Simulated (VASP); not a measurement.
# MnAlGe (P4/nmm) in VASP: further runs, part 2 of 2

VASP 6.6.1. The steps go on from the part before.

## 4. Single point, PBEsol, collinear spin, ferromagnetic start

INCAR

```
SYSTEM = MnAlGe
ALGO     = Normal         ! electronic algorithm
EDIFF    = 1E-6           ! SCF threshold, eV
ENCUT    = 520            ! plane-wave cutoff, eV
GGA      = PS             ! functional
ISIF     = 2              ! what is computed and relaxed
ISMEAR   = -1             ! smearing method
ISPIN    = 2              ! spin polarisation
LASPH    = .TRUE.         ! aspherical terms in the spheres
LCHARG   = .FALSE.        ! write CHGCAR
LMAXMIX  = 4              ! l up to which the mixer works
LORBIT   = 11             ! projections on sites
LREAL    = .FALSE.        ! projectors in reciprocal space
LWAVE    = .FALSE.        ! write WAVECAR
MAGMOM   = 0.45 0.45 0 0 0 0 ! initial moments
NBANDS   = 43             ! bands
NELM     = 150            ! most SCF steps
PREC     = Accurate       ! precision mode
SIGMA    = 0.1            ! smearing width, eV
```

KPOINTS

```
k-points
0
G
  7 7 5
  0 0 0
```

POSCAR

```
MnAlGe
1.0
    3.9140000000      0.0000000000      0.0000000000
    0.0000000000      3.9140000000      0.0000000000
    0.0000000000      0.0000000000      5.9330000000
Mn Al Ge
2 2 2
Direct
    0.0000000000      0.0000000000      0.0000000000
    0.5000000000      0.5000000000      0.0000000000
    0.5000000000      0.0000000000      0.7270000000
    0.0000000000      0.5000000000      0.2730000000
    0.5000000000      0.0000000000      0.2800000000
    0.0000000000      0.5000000000      0.7200000000
```

Potentials or basis: VASP PAW PBE potentials, release 64 (Mn_pv, Al, Ge_d).

Launch:

```bash
$ cat potpaw_PBE.64/Mn_pv/POTCAR potpaw_PBE.64/Al/POTCAR potpaw_PBE.64/Ge_d/POTCAR > POTCAR
$ mpirun -np 1 vasp_std > vasp.out
```

OUTCAR:

```text
SYSTEM = MnAlGe
   EDIFF = 1E-6
   ENCUT = 520
   GGA = PS
   ISIF = 2
   ISMEAR = -1
   ISPIN = 2
   LASPH = .TRUE.
   LORBIT = 11
   LREAL = .FALSE.
   NELM = 150
   PREC = Accurate

 ion  position               nearest neighbor table
   1  0.000  0.000  0.000-   3 2.54   4 2.54   4 2.54   3 2.54   5 2.57   6 2.57   6 2.57   5 2.57
                             2 2.77   2 2.77   2 2.77   2 2.77
   2  0.500  0.500  0.000-   3 2.54   4 2.54   3 2.54   4 2.54   5 2.57   5 2.57   6 2.57   6 2.57
                             1 2.77   1 2.77   1 2.77   1 2.77
   3  0.500  0.000  0.727-   1 2.54   2 2.54   2 2.54   1 2.54   5 2.65   6 2.77   6 2.77   6 2.77
                             6 2.77
   4  0.000  0.500  0.273-   1 2.54   2 2.54   1 2.54   2 2.54   6 2.65   5 2.77   5 2.77   5 2.77
                             5 2.77
   5  0.500  0.000  0.280-   1 2.57   2 2.57   2 2.57   1 2.57   3 2.65   4 2.77   4 2.77   4 2.77
                             4 2.77
   6  0.000  0.500  0.720-   1 2.57   2 2.57   1 2.57   2 2.57   4 2.65   3 2.77   3 2.77   3 2.77
                             3 2.77

  LATTYP: Found a simple tetragonal cell.
 ALAT       =     3.9140000000
 C/A-ratio  =     1.5158405723

  Lattice vectors:

 A1 = (   3.9140000000,   0.0000000000,   0.0000000000)
 A2 = (   0.0000000000,   3.9140000000,   0.0000000000)
 A3 = (   0.0000000000,   0.0000000000,   5.9330000000)

Analysis of symmetry for initial positions (statically):
=====================================================================
 Subroutine PRICEL returns:
 Original cell was already a primitive cell.

 Routine SETGRP: Setting up the symmetry group for a
 simple tetragonal supercell.

 Subroutine GETGRP returns: Found 16 space group operations
 (whereof  8 operations were pure point group operations)
 out of a pool of 16 trial point group operations.

The static configuration has the point symmetry D_2d.
 The point group associated with its full space group is D_4h.

Analysis of symmetry for dynamics (positions and initial velocities):
=====================================================================
 Subroutine PRICEL returns:
 Original cell was already a primitive cell.

 Routine SETGRP: Setting up the symmetry group for a
 simple tetragonal supercell.

 Subroutine GETGRP returns: Found 16 space group operations
 (whereof  8 operations were pure point group operations)
 out of a pool of 16 trial point group operations.

The dynamic configuration has the point symmetry D_2d.
 The point group associated with its full space group is D_4h.

Analysis of structural, dynamic, and magnetic symmetry:
=====================================================================
 Subroutine PRICEL returns:
 Original cell was already a primitive cell.

 Routine SETGRP: Setting up the symmetry group for a
 simple tetragonal supercell.

 Subroutine GETGRP returns: Found 16 space group operations
 (whereof  8 operations were pure point group operations)
 out of a pool of 16 trial point group operations.

The overall configuration has the point symmetry D_2d.
 The point group associated with its full space group is D_4h.

 Subroutine INISYM returns: Found 16 space group operations
 (whereof  8 operations are pure point group operations),
 and found     1 'primitive' translations

----------------------------------------------------------------------------------------

                                     Primitive cell

[... 107 lines left out ...]
   TEBEG  =    0.0;   TEEND  =   0.0 temperature during run
   PSTRESS=    0.0 pullay stress
   NELECT =      60.0000    total number of electrons
   NUPDOWN=      -1.0000    fix difference up-down
   EMIN   =  10.00;   EMAX   =-10.00  energy-range for DOS
   EFERMI =   0.00;   METHOD = LEGACY
   ISMEAR =    -1;   SIGMA  =   0.10  broadening in eV -4-tet -1-fermi 0-gaus
   EFERMI_NEDOS =   21; number of points for ismear=-14 and -15
   IALGO  =     38    algorithm
   IMIX   =      4    mixing-type and parameters
     AMIX     =   0.40;   BMIX     =  1.00
     AMIX_MAG =   1.60;   BMIX_MAG =  1.00
  volume/ion in A,a.u.               =      15.15       102.23
  Fermi-wavevector in a.u.,A,eV,Ry     =   1.425454  2.693718 27.645943  2.031920
  Thomas-Fermi vector in A             =   2.545837
   LORBIT       =     11    0 simple, 1 ext, 2 COOP (PROOUT), +10 PAW based schemes
   GGA     = PS    functional components
   LHFCALC =     F    Hartree Fock is set to
   AEXX    =    0.0000 exact exchange contribution
   IVDW    =     0    specifies the selected vdW correction
   LEPSILON=     F    determine dielectric tensor
   LRPA    =     F    only Hartree local field effects (RPA)
 spin polarized calculation
  energy-cutoff  :      520.00
  volume of cell :       90.89
 maximum number of plane-waves:      2463
 NGX is ok and might be reduce to    30
   NGX = 15   NGY = 15   NGZ = 23

 number of electron      60.0000010 magnetization       3.4733239

 Free energy of the ion-electron system (eV)
  ---------------------------------------------------
  ext. energy  EPLUGINS =         0.00000000
  ---------------------------------------------------
  free energy    TOTEN  =       -38.70918374 eV

  energy without entropy =      -38.60345494  energy(sigma->0) =      -38.65631934

 E-fermi :   8.0779     XC(G=0): -11.6481

 val. band max:        8.0318319736   @ k =   0.2857   0.1429   0.4000
 cond. band min:       8.0812970601   @ k =   0.4286   0.1429   0.0000
 fundamental gap:      0.0494650864
 Fermi energy:         8.0778860396

 spin component 1

 k-point     1 :       0.0000    0.0000    0.0000
  band No.  band energies     occupation
      1     -40.6605      1.00000
      2     -40.6605      1.00000
      3     -40.5378      1.00000
      4     -40.5378      1.00000
      5     -40.5131      1.00000
      6     -40.4833      1.00000
[... 1069 lines left out ...]
     41      12.7763      0.00000
     42      13.3444      0.00000

 [... further k-points ...]

 spin component 2

 k-point     1 :       0.0000    0.0000    0.0000
  band No.  band energies     occupation
      1     -38.7988      1.00000
      2     -38.7988      1.00000
      3     -38.6724      1.00000
      4     -38.6647      1.00000
      5     -38.6647      1.00000
      6     -38.6396      1.00000
[... 1069 lines left out ...]
     41      13.2741      0.00000
     42      13.7859      0.00000

 [... further k-points ...]

 [bands above 42 left out]

------------------------ aborting loop because EDIFF is reached ----------------------------------------

  FORCE on cell =-STRESS in cart. coord.  units (eV):
  Direction    XX          YY          ZZ          XY          YZ          ZX
  --------------------------------------------------------------------------------------
  -------------------------------------------------------------------------------------
  Total       -2.5867743     -2.5867743     -3.9966662      0.0000000      0.0000000      0.0000000
  in kB      -45.5987706    -45.5987706    -70.4518601      0.0000000      0.0000000      0.0000000
  external PRESSURE =     -53.8831338 kB  Pullay stress =       0.0000000 kB

 VOLUME and BASIS-vectors are now :
 -----------------------------------------------------------------------------
  energy-cutoff  :      520.00
  volume of cell :       90.89
      direct lattice vectors                 reciprocal lattice vectors
     3.914000000  0.000000000  0.000000000     0.255493102  0.000000000  0.000000000
     0.000000000  3.914000000  0.000000000     0.000000000  0.255493102  0.000000000
     0.000000000  0.000000000  5.933000000     0.000000000  0.000000000  0.168548795

 POSITION                                       TOTAL-FORCE (eV/Angst)
 -----------------------------------------------------------------------------------
      0.00000      0.00000      0.00000         0.000000      0.000000     -0.000000
      1.95700      1.95700      0.00000         0.000000      0.000000     -0.000000
      1.95700      0.00000      4.31329         0.000000      0.000000     -0.766971
      0.00000      1.95700      1.61971         0.000000      0.000000      0.766971
      1.95700      0.00000      1.66124        -0.000000      0.000000     -0.029024
      0.00000      1.95700      4.27176         0.000000      0.000000      0.029024
 -----------------------------------------------------------------------------------
    total drift:                                0.000000      0.000000      0.000000

  FREE ENERGIE OF THE ION-ELECTRON SYSTEM (eV)
  ---------------------------------------------------
  free  energy   TOTEN  =       -38.7091837381 eV

  energy  without entropy=      -38.6034549397  energy(sigma->0) =      -38.65631934

 total charge

# of ion       s       p       d       tot
------------------------------------------
    1        0.315   6.318   5.221  11.855
    2        0.315   6.318   5.221  11.855
    3        0.414   0.368   0.000   0.782
    4        0.414   0.368   0.000   0.782
    5        1.115   1.246  10.050  12.411
    6        1.115   1.246  10.050  12.411
--------------------------------------------------
tot          3.689  15.864  30.543  50.095

 magnetization (x)

# of ion       s       p       d       tot
------------------------------------------
    1        0.009   0.020   1.763   1.793
    2        0.009   0.020   1.763   1.793
    3       -0.013  -0.010   0.000  -0.023
    4       -0.013  -0.010   0.000  -0.023
    5       -0.005  -0.058   0.004  -0.058
    6       -0.005  -0.058   0.004  -0.058
--------------------------------------------------
tot         -0.017  -0.095   3.536   3.423
```

It took 4.2 min on 1 thread of Oxide Virtual Turin-like, shared host; peak memory 0.31 GiB.

What came out:

| Property | Result |
| --- | --- |
| Free energy | -38.7092 eV |
| Pressure | -5.4 GPa |
| Largest force | 0.767 eV/Å |
| Net moment | 3.47 μB per cell |
| Site moments | Mn +1.79; Al -0.02; Ge -0.06 μB |
| Valence electrons inside the program's atomic spheres | Mn 11.86; Al 0.78; Ge 12.41 |

Forces on the atoms (eV/Å):
```
Mn   0.000  0.000  0.000
Mn   0.000  0.000  0.000
Al   0.000  0.000 -0.767
Al   0.000  0.000  0.767
Ge   0.000  0.000 -0.029
Ge   0.000  0.000  0.029
```

Stress tensor (GPa, compression positive):
```
-4.56  0.00  0.00
 0.00 -4.56  0.00
 0.00  0.00 -7.05
```

Caveat: the cell stands under tension; the PAW data sets were made with another functional, which shifts forces and pressure a little.

## 5. Summary

```csv
fixed moment (μB),pressure (GPa),moment (μB),largest force (eV/Å)
0.69,-8.0,0.69,0.81
4.86,-2.1,4.86,1.23
-,-5.4,3.47,0.77
```

Alike in all rows: task single point; level PBEsol; potentials or basis VASP PAW PBE potentials, release 64 (Mn_pv, Al, Ge_d); spin collinear, ferromagnetic start; cell as given; k mesh 7 × 7 × 5; cutoff (eV) 520; smearing fermi-dirac 0.1 eV.

Caveats: the PAW data sets were made with another functional, which shifts forces and pressure a little; the total moment is fixed, so each spin has its own Fermi level and the state may be an excited one (at least some runs); the stress differs along the axes, from -13 to -5 GPa (at least some runs); the cell stands under tension (at least some runs).

Absolute energies hang on the potentials; compare differences alone.
